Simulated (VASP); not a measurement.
# ZrTi (P-6m2) in VASP: notebook

The runs below take ZrTi through single point, with PBEsol.

Program: VASP 6.6.1. These are calculated values, not measurements. Logs are shortened: lines on timing, memory, paths and dates and some standing lists are left out, and cuts for length are marked.

## Step 1: The cell of the first run

Symmetry: P-6m2, No. 187, hexagonal system. The conventional cell has a = 3.109 Å, b = 3.109 Å, c = 4.920 Å, α = 90.00°, β = 90.00°, γ = 120.00°. Within 4.0 Å of Zr (site symmetry -6m2) lie 6 Ti at 3.05 Å and 6 Zr at 3.11 Å. Within 4.0 Å of Ti (site symmetry -6m2) lie 6 Zr at 3.05 Å and 6 Ti at 3.11 Å.

## Step 2: Single point, PBEsol

File INCAR:

```
SYSTEM = ZrTi
PREC     = Accurate       ! precision mode
ENCUT    = 520            ! plane-wave cutoff, eV
EDIFF    = 1E-6           ! SCF threshold, eV
ISMEAR   = 1              ! smearing method
SIGMA    = 0.1            ! smearing width, eV
LREAL    = .FALSE.        ! projectors in reciprocal space
LASPH    = .TRUE.         ! aspherical terms in the spheres
NELM     = 60             ! most SCF steps
ALGO     = Normal         ! electronic algorithm
ISIF     = 2              ! what is computed and relaxed
LWAVE    = .FALSE.        ! write WAVECAR
LCHARG   = .TRUE.         ! write CHGCAR
GGA      = PS             ! functional
LELF     = .TRUE.         ! ELF
LVHAR    = .TRUE.       
NBANDS   = 19             ! bands
```

File KPOINTS:

```
regular mesh
0
G
  11 11 6
  0 0 0
```

File POSCAR:

```
ZrTi
1.0
    3.1089900000      0.0000000000      0.0000000000
   -1.5544950000      2.6924643201      0.0000000000
    0.0000000000      0.0000000000      4.9204700000
Zr Ti
1 1
Direct
    0.0000000000      0.0000000000      0.0000000000
    0.3333333333      0.6666666667      0.5000000000
```

Potentials or basis: VASP PAW PBE potentials, release 64 (Zr_sv, Ti_sv).

Run with:

```
$ cat potpaw_PBE.64/Zr_sv/POTCAR potpaw_PBE.64/Ti_sv/POTCAR > POTCAR
$ mpirun -np 1 vasp_std > vasp.out
```

OUTCAR:

```text
SYSTEM = ZrTi
   PREC = Accurate
   ENCUT = 520
   EDIFF = 1E-6
   ISMEAR = 1
   LREAL = .FALSE.
   LASPH = .TRUE.
   NELM = 60
   ISIF = 2
   GGA = PS

 ion  position               nearest neighbor table
   1  0.000  0.000  0.000-   2 3.05   2 3.05   2 3.05   2 3.05   2 3.05   2 3.05
   2  0.333  0.667  0.500-   1 3.05   1 3.05   1 3.05   1 3.05   1 3.05   1 3.05

  LATTYP: Found a hexagonal cell.
 ALAT       =     3.1089900000
 C/A-ratio  =     1.5826586769

  Lattice vectors:

 A1 = (   3.1089900000,   0.0000000000,   0.0000000000)
 A2 = (  -1.5544950000,   2.6924643201,   0.0000000000)
 A3 = (   0.0000000000,   0.0000000000,   4.9204700000)

Analysis of symmetry for initial positions (statically):
=====================================================================
 Subroutine PRICEL returns:
 Original cell was already a primitive cell.

 Routine SETGRP: Setting up the symmetry group for a
 hexagonal supercell.

 Subroutine GETGRP returns: Found 12 space group operations
 (whereof 12 operations were pure point group operations)
 out of a pool of 24 trial point group operations.

The static configuration has the point symmetry D_3h.

Analysis of symmetry for dynamics (positions and initial velocities):
=====================================================================
 Subroutine PRICEL returns:
 Original cell was already a primitive cell.

 Routine SETGRP: Setting up the symmetry group for a
 hexagonal supercell.

 Subroutine GETGRP returns: Found 12 space group operations
 (whereof 12 operations were pure point group operations)
 out of a pool of 24 trial point group operations.

The dynamic configuration has the point symmetry D_3h.

 Subroutine INISYM returns: Found 12 space group operations
 (whereof 12 operations are pure point group operations),
 and found     1 'primitive' translations

----------------------------------------------------------------------------------------

                                     Primitive cell

  volume of cell :      41.1885

  direct lattice vectors                    reciprocal lattice vectors
     3.108990000  0.000000000  0.000000000     0.321647866  0.185703482  0.000000000
    -1.554495000  2.692464320  0.000000000     0.000000000  0.371406964  0.000000000
     0.000000000  0.000000000  4.920470000     0.000000000  0.000000000  0.203232618

  length of vectors
     3.108990000  3.108990000  4.920470000     0.371406964  0.371406964  0.203232618

  position of ions in fractional coordinates (direct lattice)
     0.000000000  0.000000000  0.000000000
     0.333333333  0.666666667  0.500000000

  ion indices of the primitive-cell ions
   primitive index   ion index
                 1           1
                 2           2

----------------------------------------------------------------------------------------

 KPOINTS: regular mesh

Automatic generation of k-mesh.
 Grid dimensions read from file:
 generate k-points for:   11   11    6

 Generating k-lattice:

  Cartesian coordinates                     Fractional coordinates (reciprocal lattice)
     0.029240715  0.016882135  0.000000000     0.090909091  0.000000000  0.000000000
     0.000000000  0.033764269  0.000000000     0.000000000  0.090909091  0.000000000
     0.000000000  0.000000000  0.033872103     0.000000000  0.000000000  0.166666667

  Length of vectors
     0.033764269  0.033764269  0.033872103

  Shift w.r.t. Gamma in fractional coordinates (k-lattice)
     0.000000000  0.000000000  0.000000000

 Subroutine IBZKPT returns following result:
 ===========================================

 Found     64 irreducible k-points:

 Following reciprocal coordinates:
            Coordinates               Weight
  0.000000  0.000000  0.000000      1.000000
  0.090909 -0.000000  0.000000      6.000000
  0.181818  0.000000  0.000000      6.000000
  0.272727  0.000000  0.000000      6.000000
  0.363636  0.000000  0.000000      6.000000
  0.454545 -0.000000  0.000000      6.000000
[... 16 lines left out ...]
  0.090909  0.090909  0.166667     12.000000
  0.181818  0.090909  0.166667     24.000000
 [... further k-points ...]
   k-points           NKPTS =     64   k-points in BZ     NKDIM =     64   number of bands    NBANDS=     19
   number of dos      NEDOS =    301   number of ions     NIONS =      2
   total plane-waves  NPLWV =  23040
   dimension x,y,z NGX =    24 NGY =   24 NGZ =   40
   dimension x,y,z NGXF=    48 NGYF=   48 NGZF=   80
   ions per type =               1   1
   NGX,Y,Z   is equivalent  to a cutoff of  12.83, 12.83, 13.51 a.u.
   NGXF,Y,Z  is equivalent  to a cutoff of  25.67, 25.67, 27.03 a.u.
 SYSTEM =  ZrTi
   PREC   = accura    normal or accurate (medium, high low for compatibility)
   ISTART =      0    job   : 0-new  1-cont  2-samecut
   ICHARG =      2    charge: 1-file 2-atom 10-const
   ISPIN  =      1    spin polarized calculation?
   LNONCOLLINEAR =      F non collinear calculations
   LSORBIT =      F    spin-orbit coupling
   LASPH  =      T    aspherical Exc in radial PAW
   ENCUT  =  520.0 eV  38.22 Ry    6.18 a.u.   5.78  5.78  9.15*2*pi/ulx,y,z
   NELM   =     60;   NELMIN=  2; NELMDL= -5     # of ELM steps
   EDIFF  = 0.1E-05   stopping-criterion for ELM
   LREAL  =      F    real-space projection
   EDIFFG = 0.1E-04   stopping-criterion for IOM
   NSW    =      0    number of steps for IOM
   IBRION =     -1    ionic relax: 0-MD 1-quasi-New 2-CG
   NFREE  =      0    steps in history (QN), initial steepest desc. (CG)
   ISIF   =      2    stress and relaxation
   ISYM   =      2    0-nonsym 1-usesym 2-fastsym
   POTIM  = 0.5000    time-step for ionic-motion
   TEBEG  =    0.0;   TEEND  =   0.0 temperature during run
   PSTRESS=    0.0 pullay stress
   NELECT =      24.0000    total number of electrons
   NUPDOWN=      -1.0000    fix difference up-down
   EMIN   =  10.00;   EMAX   =-10.00  energy-range for DOS
   EFERMI =   0.00;   METHOD = LEGACY
   ISMEAR =     1;   SIGMA  =   0.10  broadening in eV -4-tet -1-fermi 0-gaus
   EFERMI_NEDOS =   21; number of points for ismear=-14 and -15
   IALGO  =     38    algorithm
   IMIX   =      4    mixing-type and parameters
     AMIX     =   0.40;   BMIX     =  1.00
     AMIX_MAG =   1.60;   BMIX_MAG =  1.00
  volume/ion in A,a.u.               =      20.59       138.98
  Fermi-wavevector in a.u.,A,eV,Ry     =   1.367372  2.583958 25.438890  1.869706
  Thomas-Fermi vector in A             =   2.493430
   LORBIT       =      0    0 simple, 1 ext, 2 COOP (PROOUT), +10 PAW based schemes
   GGA     = PS    functional components
   LHFCALC =     F    Hartree Fock is set to
   AEXX    =    0.0000 exact exchange contribution
   IVDW    =     0    specifies the selected vdW correction
   LEPSILON=     F    determine dielectric tensor
   LRPA    =     F    only Hartree local field effects (RPA)
 non-spin polarized calculation
 Methfessel and Paxton  Order N= 1 SIGMA  =   0.10
  energy-cutoff  :      520.00
  volume of cell :       41.19
 maximum number of plane-waves:      1126
 NGX is ok and might be reduce to    24
   NGX = 11   NGY = 11   NGZ = 19

 number of electron      23.9999999 magnetization

 Free energy of the ion-electron system (eV)
  ---------------------------------------------------
  ext. energy  EPLUGINS =         0.00000000
  ---------------------------------------------------
  free energy    TOTEN  =       -17.24022707 eV

  energy without entropy =      -17.24059296  energy(sigma->0) =      -17.24034903

 E-fermi :   8.4025     XC(G=0): -11.3215

 val. band max:        8.3998909279   @ k =   0.0909   0.0909   0.1667
 cond. band min:       8.4050611185   @ k =   0.3636   0.2727   0.5000
 fundamental gap:      0.0051701906
 Fermi energy:         8.4024683652

 k-point     1 :       0.0000    0.0000    0.0000
  band No.  band energies     occupation
      1     -48.3743      2.00000
      2     -40.0542      2.00000
      3     -24.7874      2.00000
      4     -24.5345      2.00000
      5     -24.5345      2.00000
      6     -18.1634      2.00000
[... 11 lines left out ...]
     18       9.9396     -0.00000
     19      12.6504      0.00000

 k-point     2 :       0.0909   -0.0000    0.0000
  band No.  band energies     occupation
      1     -48.3715      2.00000
      2     -40.0436      2.00000
      3     -24.7831      2.00000
      4     -24.5560      2.00000
      5     -24.5396      2.00000
      6     -18.1534      2.00000
[... 11 lines left out ...]
     18      10.0994     -0.00000
     19      12.6838      0.00000

 k-point     3 :       0.1818    0.0000    0.0000
  band No.  band energies     occupation
      1     -48.3638      2.00000
      2     -40.0150      2.00000
      3     -24.7718      2.00000
      4     -24.6133      2.00000
      5     -24.5533      2.00000
      6     -18.1263      2.00000
[... 11 lines left out ...]
     18      10.7464      0.00000
     19      12.7524      0.00000

 k-point     4 :       0.2727    0.0000    0.0000
  band No.  band energies     occupation
      1     -48.3538      2.00000
      2     -39.9774      2.00000
      3     -24.7569      2.00000
      4     -24.6878      2.00000
      5     -24.5712      2.00000
      6     -18.1800      2.00000
[... 11 lines left out ...]
     18      11.7832      0.00000
     19      12.8091      0.00000

 k-point     5 :       0.3636    0.0000    0.0000
  band No.  band energies     occupation
      1     -48.3445      2.00000
      2     -39.9425      2.00000
      3     -24.7556      2.00000
      4     -24.7433      2.00000
      5     -24.5875      2.00000
      6     -18.4239      2.00000
[... 11 lines left out ...]
     18      12.8389      0.00000
     19      13.0466      0.00000

 k-point     6 :       0.4545   -0.0000    0.0000
  band No.  band energies     occupation
      1     -48.3390      2.00000
      2     -39.9215      2.00000
      3     -24.7956      2.00000
      4     -24.7352      2.00000
      5     -24.5972      2.00000
      6     -18.5653      2.00000
[... 11 lines left out ...]
     18      12.8491      0.00000
     19      14.1124      0.00000

 k-point     7 :       0.0909    0.0909    0.0000
  band No.  band energies     occupation
      1     -48.3662      2.00000
      2     -40.0240      2.00000
      3     -24.7754      2.00000
      4     -24.5941      2.00000
      5     -24.5503      2.00000
      6     -18.1348      2.00000
[... 11 lines left out ...]
     18      10.5812      0.00000
     19      12.6974      0.00000

 k-point     8 :       0.1818    0.0909    0.0000
  band No.  band energies     occupation
      1     -48.3574      2.00000
      2     -39.9909      2.00000
      3     -24.7623      2.00000
      4     -24.6567      2.00000
      5     -24.5694      2.00000
      6     -18.1033      2.00000
[... 256 lines left out ...]
 k-point    20 :       0.2727    0.0000    0.1667
  band No.  band energies     occupation
      1     -48.3537      2.00000
      2     -39.9775      2.00000
      3     -24.7556      2.00000
      4     -24.6884      2.00000
      5     -24.5710      2.00000
      6     -18.1787      2.00000
[... 11 lines left out ...]
     18      11.7408      0.00000
     19      12.7076      0.00000

 k-point    21 :       0.3636    0.0000    0.1667
  band No.  band energies     occupation
      1     -48.3445      2.00000
      2     -39.9425      2.00000
      3     -24.7571      2.00000
      4     -24.7428      2.00000
      5     -24.5873      2.00000
      6     -18.4216      2.00000
[... 11 lines left out ...]
     18      12.4192      0.00000
     19      13.1950      0.00000

 k-point    22 :       0.4545   -0.0000    0.1667
  band No.  band energies     occupation
      1     -48.3390      2.00000
      2     -39.9215      2.00000
      3     -24.7969      2.00000
      4     -24.7358      2.00000
      5     -24.5970      2.00000
      6     -18.5625      2.00000
[... 11 lines left out ...]
     18      12.4370      0.00000
     19      14.1356      0.00000

 k-point    23 :       0.0909    0.0909    0.1667
  band No.  band energies     occupation
      1     -48.3662      2.00000
      2     -40.0243      2.00000
      3     -24.7721      2.00000
      4     -24.5943      2.00000
      5     -24.5502      2.00000
      6     -18.1425      2.00000
[... 11 lines left out ...]
     18      10.7098      0.00000
     19      12.6501      0.00000

 k-point    24 :       0.1818    0.0909    0.1667
  band No.  band energies     occupation
      1     -48.3573      2.00000
      2     -39.9911      2.00000
      3     -24.7603      2.00000
      4     -24.6573      2.00000
      5     -24.5693      2.00000
      6     -18.1087      2.00000
[... 11 lines left out ...]
     18      11.5404      0.00000
     19      12.5982      0.00000

 [... further k-points ...]
[... 5 lines left out ...]
  --------------------------------------------------------------------------------------
  -------------------------------------------------------------------------------------
  Total       -1.1122622     -1.1122622     -1.1992583      0.0000000      0.0000000      0.0000000
  in kB      -43.2655165    -43.2655165    -46.6495489      0.0000000      0.0000000      0.0000000
  external PRESSURE =     -44.3935273 kB  Pullay stress =       0.0000000 kB

 VOLUME and BASIS-vectors are now :
 -----------------------------------------------------------------------------
  energy-cutoff  :      520.00
  volume of cell :       41.19
      direct lattice vectors                 reciprocal lattice vectors
     3.108990000  0.000000000  0.000000000     0.321647866  0.185703482  0.000000000
    -1.554495000  2.692464320  0.000000000     0.000000000  0.371406964  0.000000000
     0.000000000  0.000000000  4.920470000     0.000000000  0.000000000  0.203232618

 POSITION                                       TOTAL-FORCE (eV/Angst)
 -----------------------------------------------------------------------------------
      0.00000      0.00000      0.00000        -0.000000      0.000000      0.000000
     -0.00000      1.79498      2.46023         0.000000     -0.000000      0.000000
 -----------------------------------------------------------------------------------
    total drift:                                0.000000     -0.000000     -0.000000

  FREE ENERGIE OF THE ION-ELECTRON SYSTEM (eV)
  ---------------------------------------------------
  free  energy   TOTEN  =       -17.2402270657 eV

  energy  without entropy=      -17.2405929647  energy(sigma->0) =      -17.24034903
```

It took 23 s on 1 thread of Intel Xeon Platinum 8488C (Sapphire Rapids), shared host; peak memory 0.19 GiB.

What came out:

```yaml
Free_energy: -17.2402 eV
Pressure: -4.4 GPa
Band_gap_on_the_k_mesh: zero (band 12 reaches 9.15 eV, above the bottom of band 13 at 8.19 eV)
```

Stress tensor (GPa, compression positive):
```
-4.33  0.00  0.00
 0.00 -4.33  0.00
 0.00  0.00 -4.66
```

Levels at points of the mesh, in eV from the Fermi level:
| k point | band 10 | band 11 | band 12 | band 13 | band 14 | band 15 |
| --- | --- | --- | --- | --- | --- | --- |
| (0.00, 0.00, 0.00) | -2.83 | 0.74 | 0.74 | 0.90 | 1.06 | 1.48 |
| (0.00, 0.00, 0.50) | -3.93 | 0.04 | 0.11 | 0.64 | 0.64 | 0.70 |

Caveat: the PAW data sets were made with another functional, which shifts forces and pressure a little.

[end of part 1 of 2]
